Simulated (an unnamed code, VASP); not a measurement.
**Cross-check of Te2Mo between VASP and the unnamed code**

Wanted: the spread between two codes on one cell, functional and k mesh. The cell is taken from a series of runs on this material, whose earlier steps may have relaxed, scaled, displaced or heated it; both programs get it as it stands.

Program: the unnamed code. Level of theory: plane waves, with VASP 6.6.1 beside it; LDA. Results are calculated unless marked as measured.

In doubt: the program warns that the response may not be converged on this k-mesh, which bears on the force constants and all frequencies.

**1. The structure**

It takes space group P6_3/mmc (No. 194, hexagonal). Conventional cell: a = 3.473 Å, b = 3.473 Å, c = 13.777 Å, α = 90.00°, β = 90.00°, γ = 120.00°. Nearest to Te lie 3 Mo at 2.69 Å. Nearest to Mo lie 6 Te at 2.69 Å. Farther neighbours and most contacts between anions are not listed.

**2. The unnamed code: zone-centre phonons, LDA**

The unnamed code runs on its PAW soft_1 files.

Second derivatives magnify differences that forces hide, and they need a tight electronic threshold.

File input.yaml:

```yaml
crystal:
  lattice:
    - [3.4730700249, 0.0, 0.0]
    - [-1.7365350125, 3.0077668707, 0.0]
    - [0.0, 0.0, 13.7770679869]
  atoms:
    - { symbol: Te, position: [0.3333333333, 0.6666666667, 0.6196365193] }
    - { symbol: Te, position: [0.6666666667, 0.3333333333, 0.1196365193] }
    - { symbol: Te, position: [0.3333333333, 0.6666666667, 0.8803634807] }
    - { symbol: Te, position: [0.6666666667, 0.3333333333, 0.3803634807] }
    - { symbol: Mo, position: [0.3333333333, 0.6666666667, 0.25] }
    - { symbol: Mo, position: [0.6666666667, 0.3333333333, 0.75] }
kpoints:
  mp_grid: { grid: [9, 9, 2] }
hamiltonian:
  xc: lda
  pseudopotentials: { kind: paw, paw: { folder: soft_1 }, xc_functional: pbe }
scf:
  occupations: { method: fixed }
output:
  eigenvalues: true
phonons:
  method: dfpt
  dielectric: true
  rigid_motions: translations
```

Run with:

```console
$ dft run input.yaml --threads 4 --pin off --max-ram 8192MiB --backend cpu --events-out ev --progress --plain --runs-dir out
```

Numbers of over 12 decimals in the logs are rounded to 6 here.

The program printed:

```text
Engine: dft, x86_64-unknown-linux-gnu
Pseudopotentials: kind: paw
Pseudopotential: Te, paw, valence charge 16, recommended cutoff 420 eV (normal), soft_1/Te.paw
Pseudopotential: Mo, paw, valence charge 14, recommended cutoff 420 eV (normal), soft_1/Mo.paw
Functional definition: SPW92
  exchange = slater_x
  correlation = pw_c
Crystal: 6 atoms, lattice volume = 143.918 Å³
Basis set: ecut = 420 eV, 2813 PW (Γ), exchange–correlation on 48×48×192 points (8 copies of the dense FFT grid, shifted against one another)
Bands: 56, of which v1, the nominal top of the filled ones, is band 46 counted from 1 (45 counted from 0)
Symmetry: 24 space group operations
k-points: 50 of 162 (irreducible under 2 space group operations, time reversal used)
Non-local potential: Te, projectors of the file, l = 0: 2, l = 1: 2, l = 2: 2, l = 3: 1
Non-local potential: Mo, projectors of the file, l = 0: 3, l = 1: 2, l = 2: 2, l = 3: 1
PAW form: soft (Blöchl's): semilocal exchange-correlation on the pseudo side does not see the compensation charge
PAW frozen core: Te, regenerated for the run's functional, and the local potential with it (the file was generated under x = pbe(κ = 0.804, μ = 0.219515), c = pbe(β = 0.066725))
PAW frozen core: Mo, regenerated for the run's functional, and the local potential with it (the file was generated under x = pbe(κ = 0.804, μ = 0.219515), c = pbe(β = 0.066725))
PAW one-centre angular grid: Te, 590 points (default); XC on 64 Gauss nodes
PAW one-centre angular grid: Mo, 590 points (default); XC on 64 Gauss nodes
Initial density: superposition of atomic densities (chi_scale 0.1, normalization cell, long waves kept (reshape's long-wave potential 0.01 eV rms))
Initial wavefunctions: pseudopotential atomic-orbital guess
Functional: x = slater, c = lda
SCF iter   1: F=—  HF=-36998.245188 eV  |F-HF|=—  |Δ(HF+E_count)|=         —  Δρ=5.59e-2  dr2=6.29e0  ethr=3.10e-3  ⟨swp⟩=5.0  Hψ=9093  notcnv=0  defer=340
preconditioner: auto → Resta (q_TF=auto, 2.532 Å⁻¹)  ε∞=6.3  [insulator: Δε(μ)=0.731 eV  Ē_g=8.038 eV  n_scr=52 (ndim 8)  ℏωp=18.6 eV  f_vac=0.004  ε∞_Penn≈6.3]
SCF iter   2: F=—  HF=-36997.001528 eV  |F-HF|=—  |Δ(HF+E_count)|=    1.24e0  Δρ=2.09e-2  dr2=2.31e0  ethr=3.10e-3  ⟨swp⟩=3.0  Hψ=4928  notcnv=0  defer=368
SCF iter   3: F=—  HF=-36996.722176 eV  |F-HF|=—  |Δ(HF+E_count)|=   2.79e-1  Δρ=1.37e-2  dr2=3.86e-1  ethr=2.51e-3  ⟨swp⟩=2.0  Hψ=3048  notcnv=0  defer=340
SCF iter   4: F=—  HF=-36996.609325 eV  |F-HF|=—  |Δ(HF+E_count)|=   1.13e-1  Δρ=2.04e-3  dr2=9.39e-3  ethr=4.20e-4  ⟨swp⟩=2.2  Hψ=3755  notcnv=0  defer=378
SCF iter   5: F=—  HF=-36996.607991 eV  |F-HF|=—  |Δ(HF+E_count)|=   1.33e-3  Δρ=6.03e-4  dr2=8.69e-4  ethr=1.02e-5  ⟨swp⟩=2.2  Hψ=3644  notcnv=0  defer=395
SCF iter   6: F=—  HF=-36996.607905 eV  |F-HF|=—  |Δ(HF+E_count)|=   8.60e-5  Δρ=1.77e-4  dr2=8.86e-5  ethr=9.44e-7  ⟨swp⟩=2.0  Hψ=3582  notcnv=0  defer=391
SCF iter   7: F=—  HF=-36996.607899 eV  |F-HF|=—  |Δ(HF+E_count)|=   6.02e-6  Δρ=4.31e-5  dr2=3.09e-6  ethr=9.63e-8  ⟨swp⟩=2.9  Hψ=4782  notcnv=0  defer=270
SCF iter   8: F=—  HF=-36996.607900 eV  |F-HF|=—  |Δ(HF+E_count)|=   1.15e-6  Δρ=1.26e-5  dr2=2.38e-7  ethr=3.36e-9  ⟨swp⟩=3.0  Hψ=4915  notcnv=0  defer=134
SCF iter   9: F=—  HF=-36996.607900 eV  |F-HF|=—  |Δ(HF+E_count)|=   6.82e-9  Δρ=3.52e-6  dr2=1.26e-8  ethr=2.59e-10  ⟨swp⟩=2.0  Hψ=4863  notcnv=0  defer=134
SCF iter  10: F=—  HF=-36996.607900 eV  |F-HF|=—  |Δ(HF+E_count)|=  4.95e-10  Δρ=7.61e-7  dr2=1.18e-9  ethr=1.37e-11  ⟨swp⟩=2.0  Hψ=4865  notcnv=0  defer=134
SCF iter  11: F=-36996.607900 eV  HF=-36996.607900 eV  |F-HF|=0.00e0  |Δ(HF+E_count)|=  5.82e-11  Δρ=1.41e-7  dr2=3.00e-11  ethr=1.00e-12  ⟨swp⟩=13.8  Hψ=18867  notcnv=0
SCF 1 converged in 11 iterations: F = -36996.607900 eV  dr2 = 3.00e-11
  greatest PAW one-centre occupation: 0.999 electrons in one spin orbital (limit 2), on the Te atom at site 3 (counted from 0), in its partial waves of l = 2
NSCF: frozen V_eff on 4 k-points
DFPT response loops at Γ: preconditioner auto → Resta (q_TF=auto, 2.532 Å⁻¹)  ε∞=9.1 (no band partly filled); β = 1.00, the filter's whole step (`scf.mixing.beta` (0.50) is not read by the response loops at its default; to damp them type it under 1.00, their step now; it binds the ground state too); Broyden in place of MSR1
── the response to a field inside a basis, on 14×14×4 k-points: an SCF that follows is theirs, and a resumed run solves both again ──
Bands: 47, of which v1, the nominal top of the filled ones, is band 46 counted from 1 (45 counted from 0)
k-points: 112 of 784 (irreducible under 8 space group operations)
Initial density: handed on by an earlier stage of this run
Initial wavefunctions: pseudopotential atomic-orbital guess (no wavefunctions were taken with the density)
Eigensolver: Dense (112 Hₖ)
SCF iter   1: F=—  HF=-36996.246894 eV  |F-HF|=—  |Δ(HF+E_count)|=         —  Δρ=3.71e-4  dr2=1.21e-4  ethr=1.00e-1
preconditioner: auto → Resta (q_TF=auto, 2.532 Å⁻¹)  ε∞=10.8  [insulator: Δε(μ)=0.698 eV  Ē_g=5.929 eV  n_scr=52 (ndim 8)  ℏωp=18.6 eV  f_vac=0.012  ε∞_Penn≈10.8]
SCF iter   2: F=—  HF=-36996.246880 eV  |F-HF|=—  |Δ(HF+E_count)|=   1.48e-5  Δρ=2.17e-4  dr2=5.27e-5  ethr=1.31e-7
SCF iter   3: F=—  HF=-36996.246874 eV  |F-HF|=—  |Δ(HF+E_count)|=   5.80e-6  Δρ=5.11e-5  dr2=5.17e-6  ethr=5.73e-8
SCF iter   4: F=—  HF=-36996.246873 eV  |F-HF|=—  |Δ(HF+E_count)|=   1.08e-6  Δρ=2.39e-5  dr2=2.66e-6  ethr=5.62e-9
SCF iter   5: F=-36996.246873 eV  HF=-36996.246873 eV  |F-HF|=1.51e-8  |Δ(HF+E_count)|=   2.63e-7  Δρ=7.36e-6  dr2=9.35e-8  ethr=2.89e-9
SCF 1 converged in 5 iterations: F = -36996.246873 eV  dr2 = 9.35e-8
  greatest PAW one-centre occupation: 0.999 electrons in one spin orbital (limit 2), on the Te atom at site 2 (counted from 0), in its partial waves of l = 2
DFPT response loops at Γ: preconditioner auto → Resta (q_TF=auto, 2.532 Å⁻¹)  ε∞=9.3 (no band partly filled); β = 1.00, the filter's whole step (`scf.mixing.beta` (0.50) is not read by the response loops at its default; to damp them type it under 1.00, their step now; it binds the ground state too); Broyden in place of MSR1
WARN: field response: ε∞ stands inside a basis, on 14×14×4 points; the force constants stand on the 9×9×2 k-mesh, whose period is 12.03 times the interband length at k = (0.1111, 0.2222, 0.0000), direct gap 1.546 eV, under 14: take them and everything formed from them as unconverged, and compare with a denser kpoints.mp_grid
SCF converged after 11 iterations
Free energy (F): -36996.607900 eV
Harris-Foulkes:  -36996.607900 eV  (|F-HF|=0.00e0)
Internal energy: -36996.607900 eV  (E = F + TS)
E sigma→0 (E₀):  -36996.607900 eV
Fermi energy:    12.856770 eV
--- Per-component energies (eV) ---
  E_band       = -1106.987748
  E_kinetic    = 1546.552277
  E_local      = -8579.769227  (includes V_loc(G=0)·N_el)
  E_nonlocal   = 598.220394
  E_hartree    = 4053.776706
  E_xc         = -841.326038
  E_vxc        = -852.867940  (∫ρ·V_xc dr)
  E_paw        = -24279.375017  (= ΣΔE_a)
  E_vpaw       = -1926.677271  (= ΣTr[D̂ρ^β])
  E_aug_tail   = 0.000393  (compensation charges beyond the density's cutoff)
  E_ewald      = -9498.347588
  E_core_change = 3.660200  (= ΣΔE_core)
  E_smearing   = -0.000000  (= −TS)
  E_closure    = 0.000000  (closes the sum)
  Σ components = -36996.607900   (vs F -36996.607900, Δ=0.00e0)
--- Band table (eV; the first three rows and the last of 50) ---
  k-point 0: bands = [... 42 lower, 11.8414, 11.8414, 12.5912, 12.8568, 15.8644, 15.8644, 16.0182, 16.0182, ... 6 higher]
  k-point 1: bands = [... 42 lower, 11.8217, 11.8217, 12.7862, 12.7862, 15.9054, 15.9054, 15.9054, 15.9054, ... 6 higher]
  k-point 2: bands = [... 42 lower, 11.7244, 11.7797, 12.6635, 12.8144, 15.3234, 15.3400, 15.3871, 15.4711, ... 6 higher]
  k-point 49: bands = [... 42 lower, 11.3579, 11.3579, 12.2372, 12.2372, 13.9410, 13.9410, 14.5199, 14.5199, ... 6 higher]
--- Phonons (Γ-DFPT): 4 representative perturbations + reference, on 50 of 162 k-points (Σ response iterations 13) ---
  k mesh reduced under 2 symmetry operations, with k and −k counted as one. Each operation leaves every solved perturbation unchanged. A smaller set is not considered because the run solves the response to a homogeneous field
  ASR residual: 1.144e-4 → 0.000e0 eV/Å²; symmetrization residual: 1.506e-5 eV/Å²
  ASR residual per site (eV/Å²): 3.43e-5 3.43e-5 3.43e-5 3.43e-5 1.14e-4 1.14e-4
  Γ frequencies (cm⁻¹): 0.00 0.00 0.00 28.38 28.38 38.58 119.14 119.14 121.29 121.29 174.31 177.87 239.59 239.59 239.70 239.70 290.12 296.15
  ε∞ (high-frequency dielectric tensor):
       20.101802    -0.000000    -0.000000
       -0.000000    20.101802     0.000000
       -0.000000     0.000000    11.883373
  ε⁰ (static dielectric tensor: ions relaxed, cell fixed):
       21.933457    -0.000000    -0.000000
       -0.000000    21.933457    -0.000000
       -0.000000    -0.000000    12.289008
  ε⁰ − ε∞ (ionic part):
        1.831655    -0.000000    -0.000000
       -0.000000     1.831655    -0.000000
       -0.000000    -0.000000     0.405635
  softest optical mode at Γ: 28.38 cm⁻¹; the repairs (sum rule, projections) moved no ω² at Γ by more than (1.05 cm⁻¹)²
  Born effective charges Z* (e; rows j = field, columns β = displacement):
    site 0:
         1.63724   -0.00000    0.00000
        -0.00000    1.63724   -0.00000
        -0.00000   -0.00000    0.93296
    site 1:
         1.63724   -0.00000   -0.00000
        -0.00000    1.63724    0.00000
        -0.00000    0.00000    0.93296
    site 2:
         1.63724   -0.00000   -0.00000
        -0.00000    1.63724    0.00000
        -0.00000    0.00000    0.93296
    site 3:
         1.63724   -0.00000   -0.00000
        -0.00000    1.63724   -0.00000
        -0.00000   -0.00000    0.93296
    site 4:
        -3.27448    0.00000    0.00000
         0.00000   -3.27448   -0.00000
         0.00000   -0.00000   -1.86593
    site 5:
[...]
Z* charge neutrality: 1.741e-2 e pre-enforcement
  solved inside a basis spanned on kpoints, on 14×14×4 k-points, its susceptibility summed on 16×16×4: ε∞ is read to err by 9.9e-2, Z* by 2.9e-2 e (field_mesh: kpoints solves on kpoints); Z* is corrected for what the basis lacks
  optical modes at Γ without the LO–TO term, one row a degenerate level:
      ω (cm⁻¹)  modes    IR ((D/Å)²/amu)
[...]
optical modes at Γ + LO–TO along q̂ = [1.0000, 0.0000, 0.0000]:
      ω (cm⁻¹)  modes    IR ((D/Å)²/amu)
[...]
optical modes at Γ + LO–TO along q̂ = [0.0000, 1.0000, 0.0000]:
      ω (cm⁻¹)  modes    IR ((D/Å)²/amu)
[...]
optical modes at Γ + LO–TO along q̂ = [0.0000, 0.0000, 1.0000]:
      ω (cm⁻¹)  modes    IR ((D/Å)²/amu)
[...]
119.14      2             0.0000
        121.29      2             0.0000
        174.31      1             0.0000
        177.87      1             0.0000
        239.59      2            14.1897
        239.70      2             0.0000
        295.03      1             2.3038
        296.15      1             0.0000
```

Wall time 2.1 min (4 threads of AMD EPYC 7B13 (Zen 3), shared host); peak memory 2.1 GiB.

In the SCF lines HF is the Harris–Foulkes energy and dr2 the Hartree energy of the density residual, in eV; the loop may stop once dr2 is under the threshold and the program's other checks hold. Hψ counts applications of the Hamiltonian.

(Continued in part 2 of 3.)

[Lines on the potential files, build, host, timing and source positions are cut from VASP's logs without a mark.]

[Logs are printed without paths, hosts, clocks, repeated set-up lines and the standing remarks that a program may print on its own settings, such as how far it seeks lower states.]

[Hosts, paths, dates, database ids (printed as entryN), source tags and the programs' standing remarks are cut or masked in the printed files.]

[VASP runs that did not converge can be left out without a line of their own.]
